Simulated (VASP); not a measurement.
# LaCrGe3: input slips in a magnetic run and what they do, part 2 of 2

Some runs on the magnet LaCrGe3 get a fault in the input on purpose. Which of them show, and how? The starting structure is a measured crystal structure from the Crystallography Open Database. The reference starts from ferromagnetic moments.

VASP 6.6.1.

Results so far: reference 1.58 μB on Cr; a total moment fixed by a leftover tag 0.00 μB on Cr.

## 4. Run with a list of starting moments that is one short

Level of this step: PBEsol, spin-polarised from a ferromagnetic start; plane waves and PAW (La, Ge_d, Cr_pv) (VASP).

A slip made on purpose: a list of starting moments that is one short. Against step 2 the input has MAGMOM = 1 1 1 1 1 1 1 1 1 (also changed: NELM).

INCAR

```
SYSTEM = LaCrGe3
PREC = Accurate
ENCUT = 400
EDIFF = 1E-06
NELM = 60
ISMEAR = 1
SIGMA = 0.15
LREAL = .FALSE.
ALGO = Normal
GGA = PS
NBANDS = 85
ISPIN = 2
MAGMOM = 1 1 1 1 1 1 1 1 1
LMAXMIX = 6
AMIX = 0.2
BMIX = 1E-04
AMIX_MAG = 0.8
BMIX_MAG = 1E-04
LORBIT = 11
LWAVE = .FALSE.
LCHARG = .FALSE.
KPAR = 8
```

POSCAR

```
LaCrGe3
1.0
    6.2004000000      0.0000000000      0.0000000000
   -3.1002000000      5.3697039136      0.0000000000
    0.0000000000      0.0000000000      5.7660000000
La Ge Cr
2 6 2
Direct
    0.6666666667      0.3333333333      0.2500000000
    0.3333333333      0.6666666667      0.7500000000
    0.3866999999      0.1933499999      0.7500000000
    0.1933499999      0.8066500001      0.2500000000
    0.8066500001      0.6133000001      0.7500000000
    0.6133000001      0.8066500001      0.2500000000
    0.8066500001      0.1933499999      0.7500000000
    0.1933499999      0.3866999999      0.2500000000
    0.0000000000      0.0000000000      0.5000000000
    0.0000000000      0.0000000000      0.0000000000
```

KPOINTS

```
Automatic mesh
0
Gamma
6 6 6
0 0 0
```

PAW data sets: La, Ge_d and Cr_pv (PBE family, release 64).

Command:

```sh
mpirun -np 8 vasp_std
```

Output:

```text
running    8 mpi-ranks, on    1 nodes
[...]
-----------------------------------------------------------------------------
|                                                                             |
|     EEEEEEE  RRRRRR   RRRRRR   OOOOOOO  RRRRRR      ###     ###     ###     |
|     E        R     R  R     R  O     O  R     R     ###     ###     ###     |
|     E        R     R  R     R  O     O  R     R     ###     ###     ###     |
|     EEEEE    RRRRRR   RRRRRR   O     O  RRRRRR       #       #       #      |
|     E        R   R    R   R    O     O  R   R                               |
|     E        R    R   R    R   O     O  R    R      ###     ###     ###     |
|     EEEEEEE  R     R  R     R  OOOOOOO  R     R     ###     ###     ###     |
|                                                                             |
|     ERROR: You have set 9 value(s) for MAGMOM; however for                  |
|     spin-polarized calculations (ISPIN=2), MAGMOM has to be a list of       |
|     NIONS values. NIONS=10 in your calculation.                             |
|                                                                             |
|       ---->  I REFUSE TO CONTINUE WITH THIS SICK JOB ... BYE!!! <----       |
|                                                                             |
 -----------------------------------------------------------------------------

1
1
1
1
1
1
1
1
```

Run time: 5.8 s. Hardware: 8 MPI ranks of AMD EPYC 7R43, shared host.

VASP stopped with this message: “ERROR: You have set 9 value(s) for MAGMOM; however for spin-polarized calculations (ISPIN=2), MAGMOM has to be a list of NIONS values. NIONS=10 in your calculation”.

## 5. Run with spin polarisation switched off

A slip made on purpose: spin polarisation switched off. Against step 2 the input has no ISPIN and no MAGMOM (also changed: NELM, NBANDS, LMAXMIX, AMIX, BMIX, AMIX_MAG and BMIX_MAG).

INCAR

```
SYSTEM = LaCrGe3
PREC = Accurate
ENCUT = 400
EDIFF = 1E-06
NELM = 60
ISMEAR = 1
SIGMA = 0.15
LREAL = .FALSE.
ALGO = Normal
GGA = PS
NBANDS = 80
LORBIT = 11
LWAVE = .FALSE.
LCHARG = .FALSE.
KPAR = 8
```

POSCAR is that of step 4.

KPOINTS is that of step 4.

Command:

```sh
mpirun -np 8 vasp_std
```

Output:

```text
[... set-up lines as in an earlier step ...]
 entering main loop
       N       E                     dE             d eps       ncg     rms          rms(c)
DAV:   1     0.167886429228E+04    0.16789E+04   -0.44966E+04  5112   0.338E+03
DAV:   2     0.413110510628E+03   -0.12658E+04   -0.11880E+04  4496   0.980E+02
DAV:   3     0.322635436220E+01   -0.40988E+03   -0.38839E+03  4664   0.301E+02
DAV:   4    -0.675174407395E+02   -0.70744E+02   -0.67315E+02  6320   0.117E+02
[...]
DAV:  17    -0.653960978913E+02    0.27214E-05   -0.15630E-05  5752   0.182E-02    0.357E-02
DAV:  18    -0.653960963824E+02    0.15089E-05   -0.43881E-06  4520   0.118E-02    0.632E-03
DAV:  19    -0.653960964824E+02   -0.99979E-07   -0.83102E-07  3576   0.823E-03
   1 F= -.65396096E+02 E0= -.65396536E+02  d E =0.131759E-02
```

Elapsed: 81 s, on 8 MPI ranks; peak memory 3.4 GiB; 11 min of CPU time.

From OUTCAR (step 5):

```text
  Total       -5.8609731     -5.8609731     -9.5979148     -0.0000000      0.0000000      0.0000000
  in kB      -48.9142756    -48.9142756    -80.1018943     -0.0000000      0.0000000      0.0000000
  external PRESSURE =     -59.3101485 kB  Pullay stress =       0.0000000 kB

 POSITION                                       TOTAL-FORCE (eV/Angst)
 -----------------------------------------------------------------------------------
      3.10020      1.78990      1.44150        -0.000000      0.000000      0.000000
     -0.00000      3.57980      4.32450         0.000000      0.000000      0.000000
      1.79827      1.03823      4.32450        -0.353821     -0.204279     -0.000000
     -1.30193      4.33147      1.44150        -0.353821      0.204279      0.000000
      3.10020      3.29324      4.32450         0.000000      0.408557      0.000000
      1.30193      4.33147      1.44150         0.353821      0.204279      0.000000
      4.40213      1.03823      4.32450         0.353821     -0.204279     -0.000000
     -0.00000      2.07646      1.44150         0.000000     -0.408557     -0.000000
      0.00000      0.00000      2.88300         0.000000      0.000000      0.000000
      0.00000      0.00000      0.00000         0.000000      0.000000      0.000000
 -----------------------------------------------------------------------------------
    total drift:                               -0.000000      0.000000      0.000000

  FREE ENERGIE OF THE ION-ELECTRON SYSTEM (eV)
  ---------------------------------------------------
  free  energy   TOTEN  =       -65.3960964824 eV

  energy  without entropy=      -65.3974140694  energy(sigma->0) =      -65.39653568

[... 1 part as in an earlier step ...]

[... 2 further parts left out ...]
[key lines of the parts left out:]
E-fermi :   8.3895
```

Without spin polarisation there are no moments by construction; the energy lies +33.8 meV an atom from the reference.

## 6. Run with too few electronic steps

A slip made on purpose: too few electronic steps. Against step 2 the input has NELM = 5.

INCAR

```
SYSTEM = LaCrGe3
PREC = Accurate
ENCUT = 400
EDIFF = 1E-06
NELM = 5
ISMEAR = 1
SIGMA = 0.15
LREAL = .FALSE.
ALGO = Normal
GGA = PS
NBANDS = 85
ISPIN = 2
MAGMOM = 0 0 0 0 0 0 0 0 3 3
LMAXMIX = 6
AMIX = 0.2
BMIX = 1E-04
AMIX_MAG = 0.8
BMIX_MAG = 1E-04
LORBIT = 11
LWAVE = .FALSE.
LCHARG = .FALSE.
KPAR = 8
```

POSCAR is that of step 5.

KPOINTS is that of step 5.

Command:

```sh
mpirun -np 8 vasp_std
```

Output:

```text
[... set-up lines as in an earlier step ...]
 entering main loop
       N       E                     dE             d eps       ncg     rms          rms(c)
[... 4 cycles as in an earlier step ...]
DAV:   5    -0.710274769369E+02   -0.46885E+01   -0.45994E+01 15600   0.320E+01
 -----------------------------------------------------------------------------
|                                                                             |
|           W    W    AA    RRRRR   N    N  II  N    N   GGGG   !!!           |
|           W    W   A  A   R    R  NN   N  II  NN   N  G    G  !!!           |
|           W    W  A    A  R    R  N N  N  II  N N  N  G       !!!           |
|           W WW W  AAAAAA  RRRRR   N  N N  II  N  N N  G  GGG   !            |
|           WW  WW  A    A  R   R   N   NN  II  N   NN  G    G                |
|           W    W  A    A  R    R  N    N  II  N    N   GGGG   !!!           |
|                                                                             |
|     The electronic self-consistency was not achieved in the given           |
|     number of steps (NELM). The forces and other quantities evaluated       |
|     might not be reliable so examine the results carefully. If you find     |
|     spurious results, we suggest increasing NELM, if you were close to      |
|     convergence or switching to a different ALGO or adjusting the           |
|     density mixing parameters otherwise.                                    |
|                                                                             |
 -----------------------------------------------------------------------------

   1 F= -.71027477E+02 E0= -.71028823E+02  d E =0.403808E-02  mag=     2.5395
```

The job ended after 47 s (8 MPI ranks; peak memory 4.5 GiB).

From OUTCAR (step 6):

```text
  Total     -160.4970739   -160.4970739   -108.0101954      0.0000000      0.0000000      0.0000000
  in kB    -1339.4700782  -1339.4700782   -901.4271805      0.0000000      0.0000000      0.0000000
  external PRESSURE =   -1193.4557790 kB  Pullay stress =       0.0000000 kB

 POSITION                                       TOTAL-FORCE (eV/Angst)
 -----------------------------------------------------------------------------------
      3.10020      1.78990      1.44150        -0.000000     -0.000000     -0.000000
     -0.00000      3.57980      4.32450        -0.000000     -0.000000     -0.000000
      1.79827      1.03823      4.32450         1.836265      1.060168     -0.000000
     -1.30193      4.33147      1.44150         1.836265     -1.060168      0.000000
      3.10020      3.29324      4.32450         0.000000     -2.120336      0.000000
      1.30193      4.33147      1.44150        -1.836265     -1.060168      0.000000
      4.40213      1.03823      4.32450        -1.836265      1.060168     -0.000000
     -0.00000      2.07646      1.44150        -0.000000      2.120336     -0.000000
      0.00000      0.00000      2.88300        -0.000000     -0.000000      0.000000
      0.00000      0.00000      0.00000        -0.000000     -0.000000      0.000000
 -----------------------------------------------------------------------------------
    total drift:                               -0.000000      0.000000      0.000000

  FREE ENERGIE OF THE ION-ELECTRON SYSTEM (eV)
  ---------------------------------------------------
  free  energy   TOTEN  =       -71.0274769369 eV

  energy  without entropy=      -71.0315150180  energy(sigma->0) =      -71.02882296

 magnetization (x)
# of ion       s       p       d       f       tot
--------------------------------------------------
    1       -0.002  -0.004  -0.036  -0.030  -0.072
    2       -0.002  -0.004  -0.036  -0.030  -0.072
    3       -0.011  -0.031   0.007   0.000  -0.036
    4       -0.011  -0.031   0.007   0.000  -0.036
    5       -0.011  -0.031   0.007   0.000  -0.036
    6       -0.011  -0.031   0.007   0.000  -0.036
    7       -0.011  -0.031   0.007   0.000  -0.036
    8       -0.011  -0.031   0.007   0.000  -0.036
    9        0.018   0.016   0.973   0.000   1.007
   10        0.018   0.016   0.973   0.000   1.007
--------------------------------------------------
tot         -0.034  -0.165   1.914  -0.060   1.655

[... 2 parts as in an earlier step ...]

[... 1 further part left out ...]
[key lines of the parts left out:]
E-fermi :   9.4060
```

The electronic loop didn't reach EDIFF within its 5 cycles (NELM).

## 7. Comparison

```tsv
run	ended	mean size of the moment on Cr (μB)	cell (μB)	gap on the mesh (eV)	core minutes
reference	converged	1.58	2.66	none	22.5
a total moment fixed by a leftover tag	converged	0.0	0.0	-	24.3
a list of starting moments that is one short	stopped by VASP	-	-	-	0.773
spin polarisation switched off	converged	0.0	-	none	10.8
too few electronic steps	not converged	-	-	-	6.27
```

Core minutes are wall time times ranks of the run shown, on a shared host.

## 8. Results

- mean size of the moment on Cr, reference: 1.58 μB
- mean size of the moment on Cr, a total moment fixed by a leftover tag: 0.00 μB
- mean size of the moment on Cr, spin polarisation switched off: 0.00 μB
- run with a list of starting moments that is one short: stopped by VASP
- run with too few electronic steps: not converged

In words: VASP stopped by itself in the run with a list of starting moments that is one short. The run with too few electronic steps didn't converge. Finished, but with signs in the output that stand out against the reference: a total moment fixed by a leftover tag, with the Cr moment changed from 1.58 to 0.00 μB and the energy by +34 meV an atom (signs: a largest site moment of 0.00 μB against 1.58 μB and a stress of up to 8.0 GPa); spin polarisation switched off, with the Cr moment changed from 1.58 to 0.00 μB and the energy by +34 meV an atom (signs: no moments, where the reference has up to 1.58 μB and a stress of up to 8.0 GPa). Further runs on this material are not shown.

[Lines on the potential files, build, host, timing and source positions are cut from VASP's logs without a mark.]

[Logs are printed without paths, hosts, clocks, repeated set-up lines and the standing remarks that a program may print on its own settings, such as how far it seeks lower states.]

[Hosts, paths, dates, database ids (printed as entryN), source tags and the programs' standing remarks are cut or masked in the printed files.]
